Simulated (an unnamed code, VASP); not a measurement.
# PtSe2 (Sudovikovite): VASP beside the unnamed code

Wanted: the spread between two codes on one cell, functional and k mesh. The cell is taken from a series of runs on this material, whose earlier steps may have relaxed, scaled, displaced or heated it; both programs get it as it stands.

Calculated with the unnamed code; plane waves, with VASP 6.6.1 beside it; PBE with D3(BJ).

### Step 1. Set-up

Symmetry: P-3m1, No. 164, trigonal system. Conventional cell: a = 3.696 Å, b = 3.696 Å, c = 4.964 Å, α = 90.00°, β = 90.00°, γ = 120.00°. Nearest to Se lie 3 Pt at 2.51 Å. Pt has 6 Se at 2.51 Å nearest. Farther neighbours and most contacts between anions are not listed.

### Step 2. VASP: zone-centre phonons, PBE with D3(BJ)

Second derivatives magnify differences that forces hide, and they need a tight electronic threshold.

Lines of VASP's logs that name or quote its potential files are left out.

The input, INCAR:

```
SYSTEM = PtSe2
PREC = Accurate
ENCUT = 500
EDIFF = 1E-08
NELM = 120
ISMEAR = 1
SIGMA = 0.2
LREAL = .FALSE.
ALGO = Normal
GGA = PE
IVDW = 12
NBANDS = 17
LASPH = .TRUE.
LORBIT = 11
LWAVE = .FALSE.
LCHARG = .FALSE.
ISIF = 2
IBRION = 6
NFREE = 2
POTIM = 0.015
NSW = 1
GGA_COMPAT = .FALSE.
KPAR = 2
```

The input, POSCAR:

```
PtSe2
1.0
    3.6964279712      0.0000000000      0.0000000000
   -1.8482139856      3.2012005263      0.0000000000
    0.0000000000      0.0000000000      4.9640398352
Se Pt
2 1
Direct
    0.3333333333      0.6666666667      0.2664088230
    0.6666666667      0.3333333333      0.7335911770
    0.0000000000      0.0000000000      0.0000000000
```

The input, KPOINTS:

```
Automatic mesh
0
Gamma
15 15 10
0 0 0
```

PAW data sets: Se and Pt (PBE family, release 64).

Started as:

```sh
> mpirun -np 2 vasp_std
```

Numbers of over 12 decimals in the logs are rounded to 6 here.

Output:

```text
[banner, memory and clock lines left out]
running    2 mpi-ranks, on    1 nodes
 distrk:  each k-point on    1 cores,    2 groups
 distr:  one band on    1 cores,    1 groups

 POSCAR found type information on POSCAR SePt
 POSCAR found :  2 types and       3 ions
 LDA part: xc-table for (Slater+PW92), standard interpolation
 POSCAR, INCAR and KPOINTS ok, starting setup
 FFT: planning ... GRIDC
 FFT: planning ... GRID_SOFT
 FFT: planning ... GRID
 WAVECAR not read
 entering main loop
       N       E                     dE             d eps       ncg     rms          rms(c)
DAV:   1     0.107426438944E+03    0.10743E+03   -0.99958E+03  8260   0.111E+03
DAV:   2    -0.103192428861E+02   -0.11775E+03   -0.11432E+03 10159   0.215E+02
DAV:   3    -0.148572281830E+02   -0.45380E+01   -0.44997E+01  9801   0.433E+01
DAV:   4    -0.148897787066E+02   -0.32551E-01   -0.32538E-01 10275   0.395E+00
DAV:   5    -0.148901025749E+02   -0.32387E-03   -0.32386E-03 10308   0.379E-01    0.127E+01
DAV:   6    -0.143613168399E+02    0.52879E+00   -0.42098E+00  8236   0.192E+01    0.794E+00
DAV:   7    -0.141677013600E+02    0.19362E+00   -0.81054E-01  8224   0.920E+00    0.395E+00
DAV:   8    -0.141522927545E+02    0.15409E-01   -0.50713E-02  9050   0.168E+00    0.823E-01
DAV:   9    -0.141501427214E+02    0.21500E-02   -0.72157E-03  9319   0.849E-01    0.174E-01
DAV:  10    -0.141502989977E+02   -0.15628E-03   -0.11474E-03  9611   0.230E-01    0.442E-02
DAV:  11    -0.141503004928E+02   -0.14951E-05   -0.55051E-05 10407   0.628E-02    0.272E-02
DAV:  12    -0.141503028679E+02   -0.23751E-05   -0.76369E-06  8792   0.205E-02    0.475E-03
DAV:  13    -0.141503032138E+02   -0.34591E-06   -0.10353E-06 10782   0.698E-03    0.169E-03
DAV:  14    -0.141503032524E+02   -0.38544E-07   -0.10606E-07  8958   0.234E-03    0.577E-04
DAV:  15    -0.141503033067E+02   -0.54349E-07   -0.12994E-08  8236   0.827E-04    0.184E-04
DAV:  16    -0.141503033200E+02   -0.13328E-07   -0.13045E-09  4439   0.267E-04    0.480E-05
DAV:  17    -0.141503033170E+02    0.30341E-08   -0.17862E-10  4284   0.910E-05
   1 F= -.15636488E+02 E0= -.15636820E+02  d E =0.996763E-03
[... from here on, the cycles between the ionic steps are left out ...]
   2 F= -.15635604E+02 E0= -.15635934E+02  d E =0.988799E-03
   3 F= -.15635604E+02 E0= -.15635934E+02  d E =0.988690E-03
   4 F= -.15635452E+02 E0= -.15635792E+02  d E =0.101936E-02
   5 F= -.15635271E+02 E0= -.15635593E+02  d E =0.964636E-03
   6 F= -.15634738E+02 E0= -.15635072E+02  d E =0.100090E-02
   7 F= -.15634738E+02 E0= -.15635072E+02  d E =0.100090E-02
   8 F= -.15634723E+02 E0= -.15635054E+02  d E =0.992238E-03
 Finite differences progress:
  Degree of freedom:   4/  4
  Displacement:        1/  2
  Total:               7/  8
 bond charge predicted
       N       E                     dE             d eps       ncg     rms          rms(c)
DAV:   1    -0.141431521002E+02    0.53880E-02   -0.48632E+00  8107   0.114E+01    0.351E-01
DAV:   2    -0.141491294987E+02   -0.59774E-02   -0.61326E-02  9325   0.174E+00    0.209E-01
DAV:   3    -0.141487368840E+02    0.39261E-03   -0.13863E-03 10042   0.255E-01    0.141E-01
DAV:   4    -0.141485428823E+02    0.19400E-03   -0.12548E-03  8774   0.189E-01    0.324E-02
DAV:   5    -0.141485464080E+02   -0.35257E-05   -0.43416E-05  9289   0.520E-02    0.175E-02
DAV:   6    -0.141485411603E+02    0.52477E-05   -0.11854E-05  8709   0.238E-02    0.755E-03
DAV:   7    -0.141485403422E+02    0.81809E-06   -0.14947E-05  9656   0.203E-02    0.401E-03
DAV:   8    -0.141485400553E+02    0.28684E-06   -0.14054E-06  8755   0.689E-03    0.115E-03
DAV:   9    -0.141485400702E+02   -0.14887E-07   -0.12447E-07 10493   0.195E-03    0.477E-04
DAV:  10    -0.141485400706E+02   -0.39995E-09   -0.29847E-08  8141   0.992E-04
   9 F= -.15634723E+02 E0= -.15635054E+02  d E =0.992244E-03
 Finite differences progress:
  Degree of freedom:   4/  4
  Displacement:        2/  2
  Total:               8/  8
```

OUTCAR, selected parts (step 2):

```text
ion  position               nearest neighbor table
   1  0.333  0.667  0.266-   3 2.51   3 2.51   3 2.51
   2  0.667  0.333  0.734-   3 2.51   3 2.51   3 2.51
   3  0.000  0.000  0.000-   1 2.51   2 2.51   1 2.51   2 2.51   2 2.51   1 2.51

  LATTYP: Found a hexagonal cell.
 ALAT       =     3.6964279712
 C/A-ratio  =     1.3429288691

 Subroutine GETGRP returns: Found 12 space group operations
 (whereof 12 operations were pure point group operations)

The static configuration has the point symmetry D_3d.

 Found    238 irreducible k-points:

   k-points           NKPTS =    238   k-points in BZ     NKDIM =    238   number of bands    NBANDS=     17

   dimension x,y,z NGX =    28 NGY =   28 NGZ =   36
   dimension x,y,z NGXF=    56 NGYF=   56 NGZF=   72

   ENCUT  =  500.0 eV  36.75 Ry    6.06 a.u.   6.74  6.74  9.05*2*pi/ulx,y,z

   NELECT =      22.0000    total number of electrons

 k-points in reciprocal lattice and weights: Automatic mesh
   0.00000000  0.00000000  0.00000000       0.000
   0.06666667  0.00000000  0.00000000       0.003
   0.13333333  0.00000000  0.00000000       0.003
   0.20000000  0.00000000  0.00000000       0.003
   0.26666667  0.00000000  0.00000000       0.003
   0.33333333  0.00000000  0.00000000       0.003
   0.40000000  0.00000000  0.00000000       0.003
   0.46666667  0.00000000  0.00000000       0.003
   0.06666667  0.06666667  0.00000000       0.003
[...]
0.33333333  0.26666667  0.50000000       0.005
   0.33333333  0.33333333  0.50000000       0.001

 Edisp (eV)   -1.48618

 average (electrostatic) potential at core
       1 -52.3812       2 -52.4188       3 -68.2147

 E-fermi :   6.8849

 k-point     1 :       0.0000    0.0000    0.0000
  band No.  band energies     occupation
    ...
      6       2.9905      2.00000
      7       2.9905      2.00000
      8       4.2086      2.00000
      9       5.9728      2.00000
     10       5.9728      2.00000
     11       7.5797     -0.00001
     12       8.0714     -0.00000
     13       8.0714     -0.00000
     14      10.4218     -0.00000
     15      11.2096      0.00000
    ...

 k-point     2 :       0.0667    0.0000    0.0000
  band No.  band energies     occupation
    ...
      6       2.9259      2.00000
      7       2.9553      2.00000
      8       4.1247      2.00000
      9       5.7262      2.00000
     10       5.9023      2.00000
     11       7.1632     -0.06414
     12       8.1222     -0.00000
     13       8.3094     -0.00000
     14      10.7789     -0.00000
     15      11.5197      0.00000
    ...

 k-point     3 :       0.1333    0.0000    0.0000
  band No.  band energies     occupation
    ...
      7       2.8673      2.00000
      8       3.8678      2.00000
      9       5.2631      2.00000
     10       5.6942      2.00000
     11       6.5374      2.03388
     12       8.2745     -0.00000
     13       8.5185     -0.00000
     14      11.5185      0.00000
     15      12.2461      0.00000
     16      13.8238      0.00000
    ...

 Edisp (eV)   -1.48618

  Total       1.45000     1.45000    -0.00351     0.00000    -0.00000     0.00000
  in kB      39.55026    39.55026    -0.09564     0.00000    -0.00000     0.00000
  external pressure =       26.33 kB  Pullay stress =        0.00 kB

  energy-cutoff  :      500.00
  volume of cell :       58.74
      direct lattice vectors                 reciprocal lattice vectors
     3.696427971  0.000000000  0.000000000     0.270531445  0.156191403  0.000000000
    -1.848213986  3.201200526  0.000000000     0.000000000  0.312382805  0.000000000
     0.000000000  0.000000000  4.964039835     0.000000000  0.000000000  0.201448827

 POSITION                                       TOTAL-FORCE (eV/Angst)
 -----------------------------------------------------------------------------------
     -0.00000      2.13413      1.32246        -0.000000      0.000000     -0.109738
      1.84821      1.06707      3.64158         0.000000     -0.000000     -0.125524
      0.00000      0.00000     -0.01500         0.000000      0.000000      0.235262
 -----------------------------------------------------------------------------------
    total drift:                                0.000000      0.000000      0.000151

  FREE ENERGIE OF THE ION-ELECTRON SYSTEM (eV)
  ---------------------------------------------------
  free  energy   TOTEN  =       -15.6347233449 eV

  energy  without entropy=      -15.6357155893  energy(sigma->0) =      -15.63505409

 Eigenvectors and eigenvalues of the dynamical matrix
 ----------------------------------------------------

   1 f  =    6.626595 THz    41.636126 2PiTHz  221.039425 cm-1    27.405384 meV
             X         Y         Z           dx          dy          dz
     -0.000000  2.134134  1.322464     0.000000    0.000000    0.525626
      1.848214  1.067067  3.641576    -0.000000    0.000000    0.525626
      0.000000  0.000000  0.000000     0.000000    0.000000   -0.668906

   2 f  =    6.598967 THz    41.462532 2PiTHz  220.117845 cm-1    27.291122 meV
             X         Y         Z           dx          dy          dz
     -0.000000  2.134134  1.322464    -0.525621   -0.000004    0.000000
      1.848214  1.067067  3.641576    -0.525621   -0.000004   -0.000000
      0.000000  0.000000  0.000000     0.668913    0.000005    0.000000

   3 f  =    6.598967 THz    41.462532 2PiTHz  220.117845 cm-1    27.291122 meV
             X         Y         Z           dx          dy          dz
     -0.000000  2.134134  1.322464     0.000004   -0.525621   -0.000000
      1.848214  1.067067  3.641576     0.000004   -0.525621    0.000000
      0.000000  0.000000  0.000000    -0.000005    0.668913    0.000000

   4 f  =    6.137476 THz    38.562901 2PiTHz  204.724175 cm-1    25.382551 meV
             X         Y         Z           dx          dy          dz
     -0.000000  2.134134  1.322464     0.000000    0.000000   -0.707107
      1.848214  1.067067  3.641576    -0.000000    0.000000    0.707107
      0.000000  0.000000  0.000000     0.000000   -0.000000    0.000000

   5 f  =    4.954979 THz    31.133051 2PiTHz  165.280308 cm-1    20.492137 meV
             X         Y         Z           dx          dy          dz
     -0.000000  2.134134  1.322464    -0.707107   -0.000004   -0.000000
      1.848214  1.067067  3.641576     0.707107    0.000004    0.000000
      0.000000  0.000000  0.000000     0.000000    0.000000    0.000000

   6 f  =    4.954979 THz    31.133051 2PiTHz  165.280308 cm-1    20.492137 meV
             X         Y         Z           dx          dy          dz
     -0.000000  2.134134  1.322464    -0.000004    0.707107    0.000000
      1.848214  1.067067  3.641576     0.000004   -0.707107   -0.000000
      0.000000  0.000000  0.000000    -0.000000    0.000000    0.000000

   7 f/i=    0.000461 THz     0.002897 2PiTHz    0.015382 cm-1     0.001907 meV
             X         Y         Z           dx          dy          dz
     -0.000000  2.134134  1.322464    -0.000000   -0.000000   -0.472988
      1.848214  1.067067  3.641576     0.000000   -0.000000   -0.472988
      0.000000  0.000000  0.000000     0.000000    0.000000   -0.743347

   8 f/i=    0.000526 THz     0.003303 2PiTHz    0.017533 cm-1     0.002174 meV
             X         Y         Z           dx          dy          dz
     -0.000000  2.134134  1.322464     0.334457    0.334457    0.000000
      1.848214  1.067067  3.641576     0.334457    0.334457    0.000000
      0.000000  0.000000  0.000000     0.525621    0.525621    0.000000

   9 f/i=    0.000526 THz     0.003303 2PiTHz    0.017533 cm-1     0.002174 meV
             X         Y         Z           dx          dy          dz
     -0.000000  2.134134  1.322464     0.334457   -0.334457    0.000000
      1.848214  1.067067  3.641576     0.334457   -0.334457   -0.000000
      0.000000  0.000000  0.000000     0.525621   -0.525621    0.000000

 ELASTIC MODULI CONTR FROM IONIC RELAXATION (kBar)
 Direction    XX          YY          ZZ          XY          YZ          ZX
 --------------------------------------------------------------------------------
 XX        -630.1931   -336.7731   -593.7011      0.0000    273.5775     -0.0000
 YY        -336.7731   -630.1931   -593.7011      0.0000   -273.5775     -0.0000
 ZZ        -593.7011   -593.7011   -729.0450      0.0000     -0.0000     -0.0000
 XY           0.0000      0.0000      0.0000   -146.7100     -0.0000    273.5780
 YZ         273.5775   -273.5775     -0.0000     -0.0000   -510.1537      0.0000
 ZX          -0.0000     -0.0000     -0.0000    273.5780      0.0000   -510.1555
 --------------------------------------------------------------------------------

 total charge
# of ion       s       p       d       tot
------------------------------------------
    1        1.488   2.232   0.071   3.792
    2        1.488   2.232   0.071   3.792
    3        0.683   0.697   8.039   9.418
--------------------------------------------------
tot          3.659   5.161   8.182  17.002

[... 3 further parts left out ...]
```

CONTCAR:

```
PtSe2
   1.00000000000000
     3.6964279711999999    0.0000000000000000    0.0000000000000000
    -1.8482139855999999    3.2012005263000001    0.0000000000000000
     0.0000000000000000    0.0000000000000000    4.9640398352000004
  Se              Pt
     2     1
Direct
     0.3333333332999970    0.6666666667000030    0.2664088229999990
     0.6666666667000030    0.3333333332999970    0.7335911770000010
     0.0000000000000000    0.0000000000000000   -0.0030217323990100
```

Levels, forces or a CONTCAR printed for this step are those of its last displaced cell, not of the structure at rest.

[end of part 1 of 2]

[Lines on the potential files, build, host, timing and source positions are cut from VASP's logs without a mark.]

[Logs are printed without paths, hosts, clocks, repeated set-up lines and the standing remarks that a program may print on its own settings, such as how far it seeks lower states.]

[Hosts, paths, dates, database ids (printed as entryN), source tags and the programs' standing remarks are cut or masked in the printed files.]

[VASP runs that did not converge can be left out without a line of their own.]
